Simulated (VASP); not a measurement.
# LaIn (Pm-3m) in VASP: single point with PBEsol

Aim: the single point of LaIn with PBEsol.

All numbers are computed with VASP 6.6.1; they aren't measurements. Logs are shortened: lines on timing, memory, paths and dates and some standing lists are left out, and cuts for length are marked.

## Step 1: The cell of the first run

The structure is cubic, space group Pm-3m (No. 221). Conventional cell: a = 3.954 Å, b = 3.954 Å, c = 3.954 Å, α = 90.00°, β = 90.00°, γ = 90.00°. La (site symmetry m-3m) has 8 In at 3.42 Å and 6 La at 3.95 Å within 4.5 Å. Within 4.5 Å of In (site symmetry m-3m) lie 8 La at 3.42 Å and 6 In at 3.95 Å.

## Step 2: Single point, PBEsol

INCAR reads:

```
PREC = Accurate
ENCUT = 500
EDIFF = 1E-6
ISMEAR = -1
SIGMA = 0.15
LREAL = F
LASPH = T
NELM = 200
ALGO = Normal
ISIF = 2
LWAVE = F
LCHARG = T
GGA = PS
LELF = T
LVHAR = T
NBANDS = 19
GGA_COMPAT = F
LMAXMIX = 6
```

KPOINTS reads:

```
regular mesh
0
Gamma
  7 7 7
```

POSCAR reads:

```
LaIn
1.0
    3.9540772400      0.0000000000      0.0000000000
    0.0000000000      3.9540772400      0.0000000000
    0.0000000000      0.0000000000      3.9540772400
La In
1 1
Direct
    0.5000000000      0.5000000000      0.5000000000
    0.0000000000      0.0000000000      0.0000000000
```

Potentials or basis: VASP PAW PBE potentials, release 64 (La, In_d).

Run with:

```console
$ cat potpaw_PBE.64/La/POTCAR potpaw_PBE.64/In_d/POTCAR > POTCAR
$ mpirun -np 1 vasp_std > vasp.out
```

OUTCAR:

```text
PREC = Accurate
   ENCUT = 500
   EDIFF = 1E-6
   ISMEAR = -1
   LREAL = F
   LASPH = T
   NELM = 200
   ISIF = 2
   GGA = PS

 ion  position               nearest neighbor table
   1  0.500  0.500  0.500-   2 3.42   2 3.42   2 3.42   2 3.42   2 3.42   2 3.42   2 3.42   2 3.42

   2  0.000  0.000  0.000-   1 3.42   1 3.42   1 3.42   1 3.42   1 3.42   1 3.42   1 3.42   1 3.42

  LATTYP: Found a simple cubic cell.
 ALAT       =     3.9540772400

  Lattice vectors:

 A1 = (   3.9540772400,   0.0000000000,   0.0000000000)
 A2 = (   0.0000000000,   3.9540772400,   0.0000000000)
 A3 = (   0.0000000000,   0.0000000000,   3.9540772400)

Analysis of symmetry for initial positions (statically):
=====================================================================
 Subroutine PRICEL returns:
 Original cell was already a primitive cell.

 Routine SETGRP: Setting up the symmetry group for a
 simple cubic supercell.

 Subroutine GETGRP returns: Found 48 space group operations
 (whereof 48 operations were pure point group operations)
 out of a pool of 48 trial point group operations.

The static configuration has the point symmetry O_h .

Analysis of symmetry for dynamics (positions and initial velocities):
=====================================================================
 Subroutine PRICEL returns:
 Original cell was already a primitive cell.

 Routine SETGRP: Setting up the symmetry group for a
 simple cubic supercell.

 Subroutine GETGRP returns: Found 48 space group operations
 (whereof 48 operations were pure point group operations)
 out of a pool of 48 trial point group operations.

The dynamic configuration has the point symmetry O_h .

 Subroutine INISYM returns: Found 48 space group operations
 (whereof 48 operations are pure point group operations),
 and found     1 'primitive' translations

----------------------------------------------------------------------------------------

                                     Primitive cell

  volume of cell :      61.8209

  direct lattice vectors                    reciprocal lattice vectors
     3.954077240  0.000000000  0.000000000     0.252903507  0.000000000  0.000000000
     0.000000000  3.954077240  0.000000000     0.000000000  0.252903507  0.000000000
     0.000000000  0.000000000  3.954077240     0.000000000  0.000000000  0.252903507

  length of vectors
     3.954077240  3.954077240  3.954077240     0.252903507  0.252903507  0.252903507

  position of ions in fractional coordinates (direct lattice)
     0.500000000  0.500000000  0.500000000
     0.000000000  0.000000000  0.000000000

  ion indices of the primitive-cell ions
   primitive index   ion index
                 1           1
                 2           2

----------------------------------------------------------------------------------------

 KPOINTS: regular mesh

Automatic generation of k-mesh.
 Grid dimensions read from file:
 generate k-points for:    7    7    7

 Generating k-lattice:

  Cartesian coordinates                     Fractional coordinates (reciprocal lattice)
     0.036129072  0.000000000  0.000000000     0.142857143  0.000000000  0.000000000
     0.000000000  0.036129072  0.000000000     0.000000000  0.142857143  0.000000000
     0.000000000  0.000000000  0.036129072     0.000000000  0.000000000  0.142857143

  Length of vectors
     0.036129072  0.036129072  0.036129072

  Shift w.r.t. Gamma in fractional coordinates (k-lattice)
     0.000000000  0.000000000  0.000000000

 Subroutine IBZKPT returns following result:
 ===========================================

 Found     20 irreducible k-points:

 Following reciprocal coordinates:
            Coordinates               Weight
  0.000000  0.000000  0.000000      1.000000
  0.142857  0.000000  0.000000      6.000000
  0.285714  0.000000  0.000000      6.000000
  0.428571  0.000000  0.000000      6.000000
  0.142857  0.142857  0.000000     12.000000
  0.285714  0.142857  0.000000     24.000000
[... 12 lines left out ...]
  0.428571  0.428571  0.285714     24.000000
  0.428571  0.428571  0.428571      8.000000
   k-points           NKPTS =     20   k-points in BZ     NKDIM =     20   number of bands    NBANDS=     19
   number of dos      NEDOS =    301   number of ions     NIONS =      2
   total plane-waves  NPLWV =  27000
   dimension x,y,z NGX =    30 NGY =   30 NGZ =   30
   dimension x,y,z NGXF=    60 NGYF=   60 NGZF=   60
   ions per type =               1   1
   NGX,Y,Z   is equivalent  to a cutoff of  12.61, 12.61, 12.61 a.u.
   NGXF,Y,Z  is equivalent  to a cutoff of  25.23, 25.23, 25.23 a.u.
 SYSTEM =  unknown system
   PREC   = accura    normal or accurate (medium, high low for compatibility)
   ISTART =      0    job   : 0-new  1-cont  2-samecut
   ICHARG =      2    charge: 1-file 2-atom 10-const
   ISPIN  =      1    spin polarized calculation?
   LNONCOLLINEAR =      F non collinear calculations
   LSORBIT =      F    spin-orbit coupling
   LASPH  =      T    aspherical Exc in radial PAW
   ENCUT  =  500.0 eV  36.75 Ry    6.06 a.u.   7.21  7.21  7.21*2*pi/ulx,y,z
   NELM   =    200;   NELMIN=  2; NELMDL= -5     # of ELM steps
   EDIFF  = 0.1E-05   stopping-criterion for ELM
   LREAL  =      F    real-space projection
   EDIFFG = 0.1E-04   stopping-criterion for IOM
   NSW    =      0    number of steps for IOM
   IBRION =     -1    ionic relax: 0-MD 1-quasi-New 2-CG
   NFREE  =      0    steps in history (QN), initial steepest desc. (CG)
   ISIF   =      2    stress and relaxation
   ISYM   =      2    0-nonsym 1-usesym 2-fastsym
   POTIM  = 0.5000    time-step for ionic-motion
   TEBEG  =    0.0;   TEEND  =   0.0 temperature during run
   PSTRESS=    0.0 pullay stress
   NELECT =      24.0000    total number of electrons
   NUPDOWN=      -1.0000    fix difference up-down
   EMIN   =  10.00;   EMAX   =-10.00  energy-range for DOS
   EFERMI =   0.00;   METHOD = LEGACY
   ISMEAR =    -1;   SIGMA  =   0.15  broadening in eV -4-tet -1-fermi 0-gaus
   EFERMI_NEDOS =   21; number of points for ismear=-14 and -15
   IALGO  =     38    algorithm
   IMIX   =      4    mixing-type and parameters
     AMIX     =   0.40;   BMIX     =  1.00
     AMIX_MAG =   1.60;   BMIX_MAG =  1.00
  volume/ion in A,a.u.               =      30.91       208.59
  Fermi-wavevector in a.u.,A,eV,Ry     =   1.194263  2.256830 19.405512  1.426265
  Thomas-Fermi vector in A             =   2.330258
   LORBIT       =      0    0 simple, 1 ext, 2 COOP (PROOUT), +10 PAW based schemes
   GGA     = PS    functional components
   LHFCALC =     F    Hartree Fock is set to
   AEXX    =    0.0000 exact exchange contribution
   IVDW    =     0    specifies the selected vdW correction
   LEPSILON=     F    determine dielectric tensor
   LRPA    =     F    only Hartree local field effects (RPA)
 non-spin polarized calculation
  energy-cutoff  :      500.00
  volume of cell :       61.82
 maximum number of plane-waves:      1588
 NGX is ok and might be reduce to    30
   NGX = 15   NGY = 15   NGZ = 15

 number of electron      24.0000016 magnetization

 Free energy of the ion-electron system (eV)
  ---------------------------------------------------
  ext. energy  EPLUGINS =         0.00000000
  ---------------------------------------------------
  free energy    TOTEN  =        -9.41417212 eV

  energy without entropy =       -9.29626450  energy(sigma->0) =       -9.35521831

 E-fermi :   7.7771     XC(G=0): -10.0830

 val. band max:        7.7450491851   @ k =   0.4286   0.0000   0.0000
 cond. band min:       7.8240653358   @ k =   0.4286   0.1429   0.0000
 fundamental gap:      0.0790161508
 Fermi energy:         7.7770532361

 k-point     1 :       0.0000    0.0000    0.0000
  band No.  band energies     occupation
      1     -25.1517      2.00000
      2      -8.6393      2.00000
      3      -8.6393      2.00000
      4      -8.6393      2.00000
      5      -6.3701      2.00000
      6      -6.3701      2.00000
[... 11 lines left out ...]
     18       9.5601      0.00001
     19       9.7504      0.00000

 k-point     2 :       0.1429    0.0000    0.0000
  band No.  band energies     occupation
      1     -25.1447      2.00000
      2      -8.7526      2.00000
      3      -8.6370      2.00000
      4      -8.6370      2.00000
      5      -6.3685      2.00000
      6      -6.3500      2.00000
[... 11 lines left out ...]
     18       9.5669      0.00001
     19       9.7424      0.00000

 k-point     3 :       0.2857    0.0000    0.0000
  band No.  band energies     occupation
      1     -25.1290      2.00000
      2      -8.9935      2.00000
      3      -8.6319      2.00000
      4      -8.6319      2.00000
      5      -6.3648      2.00000
      6      -6.3259      2.00000
[... 11 lines left out ...]
     18       9.5905      0.00001
     19       9.7248      0.00000

 k-point     4 :       0.4286    0.0000    0.0000
  band No.  band energies     occupation
      1     -25.1162      2.00000
      2      -9.1750      2.00000
      3      -8.6280      2.00000
      4      -8.6280      2.00000
      5      -6.3619      2.00000
      6      -6.3244      2.00000
[... 11 lines left out ...]
     18       9.6197      0.00001
     19       9.7137      0.00000

 k-point     5 :       0.1429    0.1429    0.0000
  band No.  band energies     occupation
      1     -25.1378      2.00000
      2      -8.7618      2.00000
      3      -8.7293      2.00000
      4      -8.6320      2.00000
      5      -6.3589      2.00000
      6      -6.3402      2.00000
[... 11 lines left out ...]
     18       9.5866      0.00001
     19       9.7338      0.00000
[... 246 lines left out ...]
      2      -8.9093      2.00000
      3      -8.9093      2.00000
      4      -8.9090      2.00000
      5      -6.3596      2.00000
      6      -6.3104      2.00000
[... 11 lines left out ...]
     18       9.7856      0.00000
     19       9.7856      0.00000

 k-point    18 :       0.4286    0.2857    0.2857
  band No.  band energies     occupation
      1     -25.0735      2.00000
      2      -9.0719      2.00000
      3      -8.9040      2.00000
      4      -8.8771      2.00000
      5      -6.3585      2.00000
      6      -6.3196      2.00000
[... 11 lines left out ...]
     18       9.7741      0.00000
     19       9.8302      0.00000

 k-point    19 :       0.4286    0.4286    0.2857
  band No.  band energies     occupation
      1     -25.0616      2.00000
      2      -9.0538      2.00000
      3      -9.0533      2.00000
      4      -8.8775      2.00000
      5      -6.3323      2.00000
      6      -6.3046      2.00000
[... 11 lines left out ...]
     18       9.7905      0.00000
     19       9.8241      0.00000

 k-point    20 :       0.4286    0.4286    0.4286
  band No.  band energies     occupation
      1     -25.0497      2.00000
      2      -9.0490      2.00000
      3      -9.0490      2.00000
      4      -9.0420      2.00000
      5      -6.2944      2.00000
      6      -6.2739      2.00000
[... 11 lines left out ...]
     18       9.8054      0.00000
     19       9.8054      0.00000

------------------------ aborting loop because EDIFF is reached ----------------------------------------

  FORCE on cell =-STRESS in cart. coord.  units (eV):
  Direction    XX          YY          ZZ          XY          YZ          ZX
  --------------------------------------------------------------------------------------
  -------------------------------------------------------------------------------------
  Total       -0.8192618     -0.8192618     -0.8192618      0.0000000      0.0000000     -0.0000000
  in kB      -21.2323378    -21.2323378    -21.2323378      0.0000000      0.0000000     -0.0000000
  external PRESSURE =     -21.2323378 kB  Pullay stress =       0.0000000 kB

 VOLUME and BASIS-vectors are now :
 -----------------------------------------------------------------------------
  energy-cutoff  :      500.00
  volume of cell :       61.82
      direct lattice vectors                 reciprocal lattice vectors
     3.954077240  0.000000000  0.000000000     0.252903507  0.000000000  0.000000000
     0.000000000  3.954077240  0.000000000     0.000000000  0.252903507  0.000000000
     0.000000000  0.000000000  3.954077240     0.000000000  0.000000000  0.252903507

 POSITION                                       TOTAL-FORCE (eV/Angst)
 -----------------------------------------------------------------------------------
      1.97704      1.97704      1.97704         0.000000      0.000000      0.000000
      0.00000      0.00000      0.00000         0.000000      0.000000      0.000000
 -----------------------------------------------------------------------------------
    total drift:                               -0.000000     -0.000000     -0.000000

  FREE ENERGIE OF THE ION-ELECTRON SYSTEM (eV)
  ---------------------------------------------------
  free  energy   TOTEN  =        -9.4141721233 eV

  energy  without entropy=       -9.2962645028  energy(sigma->0) =       -9.35521831
```

Run time: 24 s. Hardware: 1 thread of AMD EPYC 7R43 (Zen 3), shared host; peak memory 0.16 GiB.

Results:

| Property | Result |
| --- | --- |
| Free energy | -9.4142 eV |
| Pressure | -2.1 GPa |
| Band gap on the k mesh | zero (bands 12 and 13 overlap by 1.45 eV) |

Caveat: the PAW data sets were made with another functional, which shifts forces and pressure a little; spin-orbit coupling is left out, which moves the levels of the heavy elements.

The gap in the log of VASP goes by the Fermi energy; the results here count the filled bands.